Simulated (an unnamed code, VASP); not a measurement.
# Cross-check of CuI between VASP and the unnamed code, part 2 of 4

Aim: how closely do two programs agree when they are given the same cell, functional and k mesh?  The cell is taken from a series of runs on this material, whose earlier steps may have relaxed or scaled it; both programs get it as it stands.

VASP 6.6.1 and the unnamed code.

So far: Starting point; VASP: zone-centre phonons, LDA.

### 2. VASP: zone-centre phonons, LDA (continued)

Level of this step: LDA; plane waves and PAW (Cu, I) (VASP).

OUTCAR, selected parts (step 2):

```text
ion  position               nearest neighbor table
   1  0.667  0.333  0.594-   4 2.54   3 2.61   3 2.61   3 2.61   2 2.66   2 2.66   2 2.66
   2  0.333  0.667  0.406-   3 2.54   4 2.61   4 2.61   4 2.61   1 2.66   1 2.66   1 2.66
   3  0.333  0.667  0.767-   2 2.54   1 2.61   1 2.61   1 2.61
   4  0.667  0.333  0.233-   1 2.54   2 2.61   2 2.61   2 2.61

  LATTYP: Found a hexagonal cell.
 ALAT       =     4.0071397345
 C/A-ratio  =     1.7505569515

 Subroutine GETGRP returns: Found 12 space group operations
 (whereof 12 operations were pure point group operations)

The static configuration has the point symmetry D_3d.

 Found     43 irreducible k-points:

   k-points           NKPTS =     43   k-points in BZ     NKDIM =     43   number of bands    NBANDS=     24

   dimension x,y,z NGX =    28 NGY =   28 NGZ =   48
   dimension x,y,z NGXF=    56 NGYF=   56 NGZF=   96

   ENCUT  =  400.0 eV  29.40 Ry    5.42 a.u.   6.53  6.53 11.44*2*pi/ulx,y,z

   NELECT =      36.0000    total number of electrons

 k-points in reciprocal lattice and weights: Automatic mesh
   0.00000000  0.00000000  0.00000000       0.003
   0.11111111 -0.00000000  0.00000000       0.019
   0.22222222  0.00000000  0.00000000       0.019
   0.33333333 -0.00000000  0.00000000       0.019
   0.44444444  0.00000000  0.00000000       0.019
   0.11111111  0.11111111  0.00000000       0.019
   0.22222222  0.11111111  0.00000000       0.037
   0.33333333  0.11111111  0.00000000       0.037
   0.44444444  0.11111111  0.00000000       0.019
[...]
0.33333333  0.22222222  0.50000000       0.037
   0.33333333  0.33333333  0.50000000       0.006

 average (electrostatic) potential at core
       1 -65.9581       2 -65.9581       3 -91.6827       4 -91.6827

[...]
4.007139734  0.000000000  0.000000000     0.249554562  0.144080393  0.000000000
    -2.003569867  3.470284807  0.000000000     0.000000000  0.288160787  0.000000000
     0.000000000  0.000000000  7.014726318     0.000000000  0.000000000  0.142557237

 POSITION                                       TOTAL-FORCE (eV/Angst)
 -----------------------------------------------------------------------------------
      2.00357      1.15676      4.16804         0.000000      0.000000      0.015495
     -0.00000      2.31352      2.84668        -0.000000     -0.000000     -0.015495
     -0.00000      2.31352      5.38339         0.000000      0.000000      0.015696
      2.00357      1.15676      1.63134         0.000000     -0.000000     -0.015696
 -----------------------------------------------------------------------------------
    total drift:                               -0.000000      0.000000     -0.000000

 MACROSCOPIC STATIC DIELECTRIC TENSOR (including local field effects in DFT)
 ------------------------------------------------------
           6.551399     0.000000    -0.000000
           0.000000     6.551399     0.000000
           0.000000     0.000000     6.086497
 ------------------------------------------------------

 PIEZOELECTRIC TENSOR (including local field effects)  for field in x, y, z        (C/m^2)
          XX          YY          ZZ          XY          YZ          ZX
  --------------------------------------------------------------------------------
  x     0.00000     0.00000     0.00000     0.00000     0.00000     0.00000
  y     0.00000     0.00000     0.00000     0.00000     0.00000     0.00000
  z     0.00000     0.00000     0.00000     0.00000     0.00000     0.00000

 BORN EFFECTIVE CHARGES (including local field effects) (in |e|, cummulative output)
 ---------------------------------------------------------------------------------
 ion    1
    1     0.96878     0.00000    -0.00000
    2     0.00000     0.96878     0.00000
    3     0.00000     0.00000     0.70275
 ion    2
    1     0.96878     0.00000    -0.00000
    2     0.00000     0.96878     0.00000
    3     0.00000     0.00000     0.70275
 ion    3
    1    -0.96878    -0.00000     0.00000
    2    -0.00000    -0.96878    -0.00000
    3    -0.00000     0.00000    -0.70275
 ion    4
    1    -0.96878    -0.00000     0.00000
    2    -0.00000    -0.96878    -0.00000
    3    -0.00000     0.00000    -0.70275

 Eigenvectors and eigenvalues of the dynamical matrix
 ----------------------------------------------------

   1 f  =    5.350103 THz    33.615689 2PiTHz  178.460230 cm-1    22.126239 meV
             X         Y         Z           dx          dy          dz
      2.003570  1.156762  4.168044    -0.000000    0.000000   -0.575951
     -0.000000  2.313523  2.846683     0.000000   -0.000000   -0.575951
     -0.000000  2.313523  5.383385     0.000000   -0.000000    0.410221
      2.003570  1.156762  1.631341    -0.000000    0.000000    0.410221

   2 f  =    4.974959 THz    31.258592 2PiTHz  165.946784 cm-1    20.574770 meV
             X         Y         Z           dx          dy          dz
      2.003570  1.156762  4.168044    -0.000000   -0.000000    0.481763
     -0.000000  2.313523  2.846683     0.000000    0.000000   -0.481763
     -0.000000  2.313523  5.383385     0.000000    0.000000    0.517595
      2.003570  1.156762  1.631341    -0.000000   -0.000000   -0.517595

   3 f  =    4.034900 THz    25.352021 2PiTHz  134.589760 cm-1    16.686996 meV
             X         Y         Z           dx          dy          dz
      2.003570  1.156762  4.168044    -0.386299   -0.461764   -0.000000
     -0.000000  2.313523  2.846683     0.386299    0.461764    0.000000
     -0.000000  2.313523  5.383385     0.237971    0.284459   -0.000000
      2.003570  1.156762  1.631341    -0.237971   -0.284459    0.000000

   4 f  =    4.034900 THz    25.352021 2PiTHz  134.589760 cm-1    16.686996 meV
             X         Y         Z           dx          dy          dz
      2.003570  1.156762  4.168044    -0.461764    0.386299   -0.000000
     -0.000000  2.313523  2.846683     0.461764   -0.386299    0.000000
     -0.000000  2.313523  5.383385     0.284459   -0.237971    0.000000
      2.003570  1.156762  1.631341    -0.284459    0.237971   -0.000000

   5 f  =    3.427000 THz    21.532474 2PiTHz  114.312406 cm-1    14.172926 meV
             X         Y         Z           dx          dy          dz
      2.003570  1.156762  4.168044    -0.000000    0.000000    0.517595
     -0.000000  2.313523  2.846683    -0.000000   -0.000000   -0.517595
     -0.000000  2.313523  5.383385     0.000000   -0.000000   -0.481763
      2.003570  1.156762  1.631341     0.000000   -0.000000    0.481763

   6 f  =    2.996646 THz    18.828480 2PiTHz   99.957342 cm-1    12.393125 meV
             X         Y         Z           dx          dy          dz
      2.003570  1.156762  4.168044    -0.369900   -0.442164   -0.000000
     -0.000000  2.313523  2.846683    -0.369900   -0.442164   -0.000000
     -0.000000  2.313523  5.383385     0.262735    0.314063   -0.000000
      2.003570  1.156762  1.631341     0.262735    0.314063   -0.000000

   7 f  =    2.996646 THz    18.828480 2PiTHz   99.957342 cm-1    12.393125 meV
             X         Y         Z           dx          dy          dz
      2.003570  1.156762  4.168044    -0.442164    0.369900   -0.000000
     -0.000000  2.313523  2.846683    -0.442164    0.369900    0.000000
     -0.000000  2.313523  5.383385     0.314063   -0.262735    0.000000
      2.003570  1.156762  1.631341     0.314063   -0.262735   -0.000000

   8 f  =    1.106803 THz     6.954248 2PiTHz   36.918970 cm-1     4.577367 meV
             X         Y         Z           dx          dy          dz
      2.003570  1.156762  4.168044    -0.237983   -0.284449   -0.000000
     -0.000000  2.313523  2.846683     0.237983    0.284449   -0.000000
     -0.000000  2.313523  5.383385    -0.386318   -0.461748   -0.000000
      2.003570  1.156762  1.631341     0.386318    0.461748   -0.000000

   9 f  =    1.106803 THz     6.954248 2PiTHz   36.918970 cm-1     4.577367 meV
             X         Y         Z           dx          dy          dz
      2.003570  1.156762  4.168044    -0.284449    0.237983    0.000000
     -0.000000  2.313523  2.846683     0.284449   -0.237983    0.000000
     -0.000000  2.313523  5.383385    -0.461748    0.386318    0.000000
      2.003570  1.156762  1.631341     0.461748   -0.386318    0.000000

  10 f/i=    0.005298 THz     0.033291 2PiTHz    0.176734 cm-1     0.021912 meV
             X         Y         Z           dx          dy          dz
      2.003570  1.156762  4.168044    -0.408136    0.033017    0.000000
     -0.000000  2.313523  2.846683    -0.408136    0.033017    0.000000
     -0.000000  2.313523  5.383385    -0.574608    0.046485    0.000000
      2.003570  1.156762  1.631341    -0.574608    0.046485    0.000000

  11 f/i=    0.005298 THz     0.033291 2PiTHz    0.176734 cm-1     0.021912 meV
             X         Y         Z           dx          dy          dz
      2.003570  1.156762  4.168044    -0.033017   -0.408136    0.000000
     -0.000000  2.313523  2.846683    -0.033017   -0.408136    0.000000
     -0.000000  2.313523  5.383385    -0.046485   -0.574608    0.000000
      2.003570  1.156762  1.631341    -0.046485   -0.574608    0.000000

  12 f/i=    0.016432 THz     0.103247 2PiTHz    0.548121 cm-1     0.067958 meV
             X         Y         Z           dx          dy          dz
      2.003570  1.156762  4.168044    -0.000000   -0.000000   -0.410221
     -0.000000  2.313523  2.846683    -0.000000   -0.000000   -0.410221
     -0.000000  2.313523  5.383385    -0.000000   -0.000000   -0.575951
      2.003570  1.156762  1.631341    -0.000000   -0.000000   -0.575951

 MACROSCOPIC STATIC DIELECTRIC TENSOR IONIC CONTRIBUTION
 ------------------------------------------------------
           2.235306     0.000000    -0.000000
           0.000000     2.235306     0.000000
          -0.000000     0.000000     0.368670
 ------------------------------------------------------

 ELASTIC MODULI CONTR FROM IONIC RELAXATION (kBar)
 Direction    XX          YY          ZZ          XY          YZ          ZX
 --------------------------------------------------------------------------------
 XX        -271.1573    -39.6015   -245.2117     -0.0000    -95.2082     -0.0000
 YY         -39.6015   -271.1573   -245.2117     -0.0000     95.2082      0.0000
 ZZ        -245.2117   -245.2117  -1061.6390     -0.0000     -0.0000     -0.0000
 XY          -0.0000     -0.0000     -0.0000   -115.7779      0.0000   -114.6323
 YZ         -95.2082     95.2082     -0.0000      0.0000    -78.2983     -0.0000
 ZX          -0.0000      0.0000     -0.0000   -114.6323     -0.0000   -149.5700
 --------------------------------------------------------------------------------

 PIEZOELECTRIC TENSOR IONIC CONTR  for field in x, y, z        (C/m^2)
          XX          YY          ZZ          XY          YZ          ZX
  --------------------------------------------------------------------------------
  x    -0.00000     0.00000    -0.00000     0.00000    -0.00000    -0.00000
  y    -0.00000     0.00000    -0.00000     0.00000    -0.00000     0.00000
  z    -0.00000    -0.00000    -0.00000     0.00000     0.00000     0.00000
```

Energies printed during the response cycles are not total energies of the cell. The dielectric response converges more slowly with the mesh than energies do, so tensor and charges may still move on a finer one.

Wall times of the underlying runs (LDA, CuI, 4 atoms, k-mesh 9×9×4), on shared hosts:

| program | run | cutoff | hardware | wall time |
| --- | --- | --- | --- | --- |
| VASP | DFPT phonons and dielectric response | 400 eV | 2 MPI ranks of AMD EPYC 7R43 (Zen 3) | not given |
| unnamed code | DFPT phonons | 420 eV | 2 threads of Intel Xeon Platinum 8488C (Sapphire Rapids) | 3.6 min |

(Continued in part 3 of 4.)

[Lines on the potential files, build, host, timing and source positions are cut from VASP's logs without a mark.]

[Logs are printed without paths, hosts, clocks, repeated set-up lines and the standing remarks that a program may print on its own settings, such as how far it seeks lower states.]

[Hosts, paths, dates, database ids (printed as entryN), source tags and the programs' standing remarks are cut or masked in the printed files.]
